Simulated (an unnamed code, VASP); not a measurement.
**In32O49 (start site: O_i (4-fold void)): VASP beside the unnamed code**

One calculation is typed for both programs; each brings its own data sets. How far apart do they land? Of the first pair: The structure shown is the start of the unnamed-code relaxation below; VASP solves that cell, so the two are compared at the walk's first step.

Calculated with the unnamed code; plane waves, with VASP 6.6.1 beside it; r2SCAN.

## (1) Set-up

The cell holds 81 atoms: 32 In and 49 O. Its edges and angles: a = 11.607 Å, b = 11.607 Å, c = 11.607 Å, α = 56.7°, β = 56.7°, γ = 56.7°. It derives from In2O3 (In2O3 (R-3c)). Nearest the centre at fractional (0.233, 0.310, 0.176): O81 at 0.05 Å, O34 at 1.96 Å, O33 at 1.96 Å, O37 at 1.97 Å, In3 at 1.97 Å, In1 at 2.49 Å, In12 at 2.56 Å, In6 at 2.67 Å. The cell carries charge −1.

## (2) the unnamed code: relaxation, r2SCAN

The unnamed code runs on its PAW soft_1 files.

The two programs are compared at the cell with which this relaxation starts, whose forces are those of its first step.

Input file input.yaml:

```yaml
crystal:
  lattice:
    - [5.50869548, 3.18044685, 9.70899349]
    - [-5.50869548, 3.18044685, 9.70899349]
    - [0.0, -6.36089361, 9.70899352]
  atoms:
    - { symbol: In, position: [0.32146711, 0.32146711, 0.32146711] }
    - { symbol: In, position: [0.42853289, 0.42853289, 0.42853289] }
    - { symbol: In, position: [0.17853289, 0.17853289, 0.17853289] }
    - { symbol: In, position: [0.07146711, 0.07146711, 0.07146711] }
    - { symbol: O, position: [0.02329444, 0.375, 0.22670556] }
    - { symbol: O, position: [0.375, 0.22670556, 0.02329444] }
    - { symbol: O, position: [0.22670556, 0.02329444, 0.375] }
    - { symbol: O, position: [0.47670556, 0.125, 0.27329444] }
    - { symbol: O, position: [0.27329444, 0.47670556, 0.125] }
    - { symbol: O, position: [0.125, 0.27329444, 0.47670556] }
    - { symbol: In, position: [0.32146711, 0.32146711, 0.82146711] }
    - { symbol: In, position: [0.42853289, 0.42853289, 0.92853289] }
    - { symbol: In, position: [0.17853289, 0.17853289, 0.67853289] }
    - { symbol: In, position: [0.07146711, 0.07146711, 0.57146711] }
    - { symbol: O, position: [0.02329444, 0.375, 0.72670556] }
    - { symbol: O, position: [0.375, 0.22670556, 0.52329444] }
    - { symbol: O, position: [0.22670556, 0.02329444, 0.875] }
    - { symbol: O, position: [0.47670556, 0.125, 0.77329444] }
    - { symbol: O, position: [0.27329444, 0.47670556, 0.625] }
    - { symbol: O, position: [0.125, 0.27329444, 0.97670556] }
    - { symbol: In, position: [0.32146711, 0.82146711, 0.32146711] }
    - { symbol: In, position: [0.42853289, 0.92853289, 0.42853289] }
    - { symbol: In, position: [0.17853289, 0.67853289, 0.17853289] }
    - { symbol: In, position: [0.07146711, 0.57146711, 0.07146711] }
    - { symbol: O, position: [0.02329444, 0.875, 0.22670556] }
    - { symbol: O, position: [0.375, 0.72670556, 0.02329444] }
    - { symbol: O, position: [0.22670556, 0.52329444, 0.375] }
    - { symbol: O, position: [0.47670556, 0.625, 0.27329444] }
    - { symbol: O, position: [0.27329444, 0.97670556, 0.125] }
    - { symbol: O, position: [0.125, 0.77329444, 0.47670556] }
    - { symbol: In, position: [0.32146711, 0.82146711, 0.82146711] }
    - { symbol: In, position: [0.42853289, 0.92853289, 0.92853289] }
    - { symbol: In, position: [0.17853289, 0.67853289, 0.67853289] }
    - { symbol: In, position: [0.07146711, 0.57146711, 0.57146711] }
    - { symbol: O, position: [0.02329444, 0.875, 0.72670556] }
    - { symbol: O, position: [0.375, 0.72670556, 0.52329444] }
    - { symbol: O, position: [0.22670556, 0.52329444, 0.875] }
    - { symbol: O, position: [0.47670556, 0.625, 0.77329444] }
    - { symbol: O, position: [0.27329444, 0.97670556, 0.625] }
    - { symbol: O, position: [0.125, 0.77329444, 0.97670556] }
    - { symbol: In, position: [0.82146711, 0.32146711, 0.32146711] }
    - { symbol: In, position: [0.92853289, 0.42853289, 0.42853289] }
    - { symbol: In, position: [0.67853289, 0.17853289, 0.17853289] }
    - { symbol: In, position: [0.57146711, 0.07146711, 0.07146711] }
    - { symbol: O, position: [0.52329444, 0.375, 0.22670556] }
    - { symbol: O, position: [0.875, 0.22670556, 0.02329444] }
    - { symbol: O, position: [0.72670556, 0.02329444, 0.375] }
    - { symbol: O, position: [0.97670556, 0.125, 0.27329444] }
    - { symbol: O, position: [0.77329444, 0.47670556, 0.125] }
    - { symbol: O, position: [0.625, 0.27329444, 0.47670556] }
    - { symbol: In, position: [0.82146711, 0.32146711, 0.82146711] }
    - { symbol: In, position: [0.92853289, 0.42853289, 0.92853289] }
    - { symbol: In, position: [0.67853289, 0.17853289, 0.67853289] }
    - { symbol: In, position: [0.57146711, 0.07146711, 0.57146711] }
    - { symbol: O, position: [0.52329444, 0.375, 0.72670556] }
    - { symbol: O, position: [0.875, 0.22670556, 0.52329444] }
    - { symbol: O, position: [0.72670556, 0.02329444, 0.875] }
    - { symbol: O, position: [0.97670556, 0.125, 0.77329444] }
    - { symbol: O, position: [0.77329444, 0.47670556, 0.625] }
    - { symbol: O, position: [0.625, 0.27329444, 0.97670556] }
    - { symbol: In, position: [0.82146711, 0.82146711, 0.32146711] }
    - { symbol: In, position: [0.92853289, 0.92853289, 0.42853289] }
    - { symbol: In, position: [0.67853289, 0.67853289, 0.17853289] }
    - { symbol: In, position: [0.57146711, 0.57146711, 0.07146711] }
    - { symbol: O, position: [0.52329444, 0.875, 0.22670556] }
    - { symbol: O, position: [0.875, 0.72670556, 0.02329444] }
    - { symbol: O, position: [0.72670556, 0.52329444, 0.375] }
    - { symbol: O, position: [0.97670556, 0.625, 0.27329444] }
    - { symbol: O, position: [0.77329444, 0.97670556, 0.125] }
    - { symbol: O, position: [0.625, 0.77329444, 0.47670556] }
    - { symbol: In, position: [0.82146711, 0.82146711, 0.82146711] }
    - { symbol: In, position: [0.92853289, 0.92853289, 0.92853289] }
    - { symbol: In, position: [0.67853289, 0.67853289, 0.67853289] }
    - { symbol: In, position: [0.57146711, 0.57146711, 0.57146711] }
    - { symbol: O, position: [0.52329444, 0.875, 0.72670556] }
    - { symbol: O, position: [0.875, 0.72670556, 0.52329444] }
    - { symbol: O, position: [0.72670556, 0.52329444, 0.875] }
    - { symbol: O, position: [0.97670556, 0.625, 0.77329444] }
    - { symbol: O, position: [0.77329444, 0.97670556, 0.625] }
    - { symbol: O, position: [0.625, 0.77329444, 0.97670556] }
    - { symbol: O, position: [0.232823, 0.310221, 0.176441] }
  host:
    repeats: [2, 2, 2]
    atoms:
      - { symbol: In, position: [0.64293421, 0.64293421, 0.64293421] }
      - { symbol: In, position: [0.85706579, 0.85706579, 0.85706579] }
      # ... 8 more atoms of the perfect host
total_charge: -1
basis:
  ecutwfc: 500
  xc_grid: 2
hamiltonian:
  xc: r2scan
  pseudopotentials: { kind: paw, paw: { folder: soft_1 } }
kpoints:
  mp_grid: { grid: [1, 1, 1], shift: [0.25, 0.25, 0.25] }
magnetization:
  spin_polarized: true
  initial_magnetization: 1
  spin_locking: { lock_magnetization: hard }
scf:
  occupations: { method: fixed }
  max_iter: 100
output:
  forces: true
  charged_corrections:
    epsilon: [5.22, 5.22, 4.98]
    static_epsilon: [12.14, 12.14, 15.15]
    defect_position: [0.232823, 0.310221, 0.176441]
relax:
  f_tol: 0.02
  max_steps: 80
  random_displacement: { amplitude: 0.05, seed: 6133 }
checkpoint:
  write: "../qm1_M1.relax.run"
  compress: false
  write_wavefunctions: true
  write_every: 100000
```

Launch:

```console
dft run input.yaml --threads 10 --pin off --max-ram 37683MiB --backend cuda --events-out ev --progress --plain --runs-dir out
```

Numbers of over 12 decimals in the logs are rounded to 6 here.

The program printed:

```text
Warning: This run holds its total moment fixed (magnetization.spin_locking.lock_magnetization: hard) and mixes its density by anderson or broyden (scf.mixing.algorithm, typed or taken by auto). Slabs with a fixed moment have converged under broyden above another state at the same moment, at the default mixing steps and at smaller ones, and under scf.lower_state_search: standard, light or off a state that such a mixer [...]
Engine: dft, x86_64-unknown-linux-gnu
Pseudopotentials: kind: paw
Pseudopotential: In, paw, valence charge 13, recommended cutoff 500 eV (meta_gga), soft_1/In.paw
Pseudopotential: O, paw, valence charge 6, recommended cutoff 500 eV (meta_gga), soft_1/O.paw
Functional definition: r2SCAN
  parameter k0 = 0.174
  parameter k1 = 0.065
  parameter a1 = 4.9479
  exchange = r2scan_x(k0 = k0, k1 = k1, a1 = a1)
  correlation = r2scan_c
device memory: the entry about to start is reckoned to put 8.9 GiB on a device that reports 78.6 GiB free
GPU FFT provider: cuFFT
GPU libraries: cuBLAS 13.8.2, cuFFT 12.4.0, cuSOLVER 12.3.4
Crystal: 81 atoms, lattice volume = 1020.616 Å³
Basis set: ecut = 500 eV, 25859 PW (Γ), exchange–correlation on 180×180×180 points (8 copies of the dense FFT grid, shifted against one another)
Bands: 437, of which v1, the nominal top of the filled ones, is band 356 counted from 1 (355 counted from 0)
Symmetry: 1 space group operations
k-points: 1
Non-local potential: In, projectors of the file, l = 0: 2, l = 1: 2, l = 2: 2, l = 3: 1
Non-local potential: O, projectors of the file, l = 0: 2, l = 1: 2, l = 2: 1
PAW form: soft (Blöchl's): semilocal exchange-correlation on the pseudo side does not see the compensation charge
PAW frozen core: In, regenerated for the run's functional (the file was generated under x = pbe(κ = 0.804, μ = 0.219515), c = pbe(β = 0.066725))
PAW frozen core: O, regenerated for the run's functional (the file was generated under x = pbe(κ = 0.804, μ = 0.219515), c = pbe(β = 0.066725))
PAW one-centre angular grid: In, 590 points (default); XC on 160 Gauss nodes
PAW one-centre angular grid: O, 302 points (default); XC on 160 Gauss nodes
Initial density: superposition of atomic densities (chi_scale 0.1, normalization cell, long waves kept (reshape's long-wave potential 0.29 eV rms))
Starting moments: Σ|m| = 1 μB on 81 of 81 sites
Initial wavefunctions: pseudopotential atomic-orbital guess
GPU buffer pool allocated for 729000 grid points (all kernels)
GPU transforms: local potential and band sums: pruned to the plane-wave sphere, on 90×90×90
Functional: x = r2scan, c = r2scan; τ floored in thin density (d = 2e-4 eV/Å³)
SCF iter   1: F=—  HF=-207448.656056 eV  |F-HF|=—  |Δ(HF+E_count)|=         —  Δρ=4.18e-2 (↑3.75e-2 ↓4.18e-2)  dr2=5.92e1  dr2_τ=1.06e0  dr2_m=3.99e-1  M=1.000 μB ∫|m|=1.050 μB  β_m=1.20  ethr=3.10e-3  ⟨swp⟩=5.0  Hψ=2528  notcnv=0  defer=158
preconditioner: auto → Resta (q_TF=auto, 2.569 Å⁻¹)  ε∞=4.0  [insulator: Δε(μ)=0.516 eV  Ē_g=17.756 eV  n_scr=294 (ndim 8)  ℏωp=31.0 eV  f_vac=0.000  ε∞_Penn≈4.0]
spin=Collinear: Resta preconditioning applied to the charge; magnetization (m = ρ↑ − ρ↓) channel mixes plain (no charge-response kernel on spin).
SCF iter   2: F=—  HF=-207443.754163 eV  |F-HF|=—  |Δ(HF+E_count)|=    4.90e0  Δρ=2.85e-2 (↑2.85e-2 ↓2.81e-2)  dr2=2.23e1  dr2_τ=3.59e-1  dr2_m=5.13e-1  M=1.000 μB ∫|m|=1.316 μB  β_m=1.20  ethr=3.10e-3  ⟨swp⟩=2.5  Hψ=1666  notcnv=0  defer=159  κ⁻¹=1.0e0(r=1)
SCF iter   3: F=—  HF=-207443.000803 eV  |F-HF|=—  |Δ(HF+E_count)|=   7.53e-1  Δρ=2.16e-2 (↑2.16e-2 ↓1.97e-2)  dr2=1.37e1  dr2_τ=1.31e-1  dr2_m=2.48e-1  M=1.000 μB ∫|m|=1.128 μB  β_m=1.20  ethr=3.10e-3  ⟨swp⟩=2.5  Hψ=1618  notcnv=0  defer=159  κ⁻¹=7.6e-2(r=2)
SCF iter   4: F=—  HF=-207442.506232 eV  |F-HF|=—  |Δ(HF+E_count)|=   4.95e-1  Δρ=1.34e-2 (↑1.34e-2 ↓1.02e-2)  dr2=5.02e0  dr2_τ=6.68e-2  dr2_m=3.18e-1  M=1.000 μB ∫|m|=1.259 μB  β_m=1.20  ethr=1.92e-3  ⟨swp⟩=2.0  Hψ=1665  notcnv=0  defer=159  κ⁻¹=2.3e-2(r=3)
SCF iter   5: F=—  HF=-207442.281270 eV  |F-HF|=—  |Δ(HF+E_count)|=   2.25e-1  Δρ=8.00e-3 (↑8.00e-3 ↓5.04e-3)  dr2=1.84e0  dr2_τ=2.29e-2  dr2_m=9.46e-2  M=1.000 μB ∫|m|=1.380 μB  β_m=1.20  ethr=7.06e-4  ⟨swp⟩=2.5  Hψ=1666  notcnv=0  defer=159  κ⁻¹=2.6e-3(r=4)
[...]
--- Relaxed structure (15 steps of the walk, 15 accepted, 0 SCFs on fresh bases) ---
  F+E_penalty+E_count = -207446.44272930 eV   max|allowed force component| = 1.107e-2 eV/Å
  atoms:
    - { symbol: In, position: [0.323465, 0.323233, 0.316996] }
    - { symbol: In, position: [0.427146, 0.426854, 0.431228] }
    - { symbol: In, position: [0.180397, 0.187723, 0.177022] }
    - { symbol: In, position: [0.072560, 0.073156, 0.072767] }
    - { symbol: O, position: [0.0011752, 0.376844, 0.228401] }
    - { symbol: O, position: [0.386565, 0.209978, 0.011150] }
    - { symbol: O, position: [0.225697, 0.026154, 0.374491] }
    - { symbol: O, position: [0.480313, 0.121099, 0.274565] }
    - { symbol: O, position: [0.361007, 0.510213, 0.092522] }
    - { symbol: O, position: [0.122661, 0.272081, 0.481088] }
    - { symbol: In, position: [0.320804, 0.320529, 0.820613] }
    - { symbol: In, position: [0.424425, 0.424247, 0.934834] }
    - { symbol: In, position: [0.176815, 0.178367, 0.678889] }
    - { symbol: In, position: [0.070909, 0.070835, 0.572959] }
    - { symbol: O, position: [0.020374, 0.374807, 0.728890] }
    - { symbol: O, position: [0.372849, 0.225534, 0.524548] }
    - { symbol: O, position: [0.224214, 0.026692, 0.874656] }
    - { symbol: O, position: [0.476262, 0.125672, 0.769050] }
    - { symbol: O, position: [0.271581, 0.476082, 0.625915] }
    - { symbol: O, position: [0.121811, 0.277469, 0.977484] }
    - { symbol: In, position: [0.318737, 0.824298, 0.320946] }
    - { symbol: In, position: [0.427949, 0.927602, 0.429954] }
    - { symbol: In, position: [0.179582, 0.682048, 0.178219] }
    - { symbol: In, position: [0.065591, 0.568104, 0.073581] }
    - { symbol: O, position: [0.022526, 0.875359, 0.226620] }
    - { symbol: O, position: [0.370790, 0.746558, 0.023401] }
    - { symbol: O, position: [0.224748, 0.521855, 0.376876] }
    - { symbol: O, position: [0.470186, 0.625843, 0.274317] }
    - { symbol: O, position: [0.270687, 0.981818, 0.126252] }
    - { symbol: O, position: [0.123806, 0.772534, 0.477426] }
    - { symbol: In, position: [0.323147, 0.819685, 0.824547] }
    - { symbol: In, position: [0.429245, 0.933327, 0.929394] }
    - { symbol: In, position: [0.178047, 0.677561, 0.678902] }
    - { symbol: In, position: [0.070113, 0.569616, 0.572905] }
    - { symbol: O, position: [0.023624, 0.873087, 0.727392] }
    - { symbol: O, position: [0.372870, 0.727272, 0.522916] }
    - { symbol: O, position: [0.225803, 0.522935, 0.874938] }
    - { symbol: O, position: [0.475575, 0.625027, 0.770708] }
    - { symbol: O, position: [0.273030, 0.973390, 0.627656] }
    - { symbol: O, position: [0.127481, 0.766304, 0.978949] }
    - { symbol: In, position: [0.814346, 0.318438, 0.322407] }
    - { symbol: In, position: [0.927999, 0.424517, 0.427255] }
    - { symbol: In, position: [0.681088, 0.173636, 0.179222] }
    - { symbol: In, position: [0.574004, 0.066598, 0.072593] }
[...]
- { symbol: In, position: [0.820052, 0.319714, 0.821856] }
    - { symbol: In, position: [0.923342, 0.428935, 0.930866] }
    - { symbol: In, position: [0.677290, 0.177336, 0.681116] }
    - { symbol: In, position: [0.570335, 0.070379, 0.570700] }
[...]
- { symbol: In, position: [0.823361, 0.816821, 0.322499] }
    - { symbol: In, position: [0.927434, 0.927462, 0.429587] }
    - { symbol: In, position: [0.674486, 0.675104, 0.179026] }
    - { symbol: In, position: [0.559869, 0.567222, 0.074809] }
[...]
- { symbol: O, position: [0.625800, 0.772015, 0.475549] }
    - { symbol: In, position: [0.820194, 0.820232, 0.822222] }
    - { symbol: In, position: [0.930825, 0.924309, 0.929318] }
    - { symbol: In, position: [0.676826, 0.676763, 0.678850] }
    - { symbol: In, position: [0.569308, 0.570840, 0.572917] }
    - { symbol: O, position: [0.524127, 0.873890, 0.725616] }
    - { symbol: O, position: [0.874584, 0.724033, 0.524425] }
    - { symbol: O, position: [0.721483, 0.521961, 0.877331] }
    - { symbol: O, position: [0.975130, 0.623857, 0.774386] }
    - { symbol: O, position: [0.772669, 0.975004, 0.625905] }
    - { symbol: O, position: [0.624893, 0.772563, 0.976717] }
    - { symbol: O, position: [0.237451, 0.386814, 0.159280] }
```

The job ended after 29 s (1 × NVIDIA H100 80GB HBM3 with 10 threads of AMD EPYC 7R13 (Zen 3), shared host; peak memory 3 GiB).

(Continued in part 2 of 2.)

[Lines on the potential files, build, host, timing and source positions are cut from VASP's logs without a mark.]

[Logs are printed without paths, hosts, clocks, repeated set-up lines and the standing remarks that a program may print on its own settings, such as how far it seeks lower states.]

[Hosts, paths, dates, database ids (printed as entryN), source tags and the programs' standing remarks are cut or masked in the printed files.]

[VASP runs that did not converge can be left out without a line of their own.]
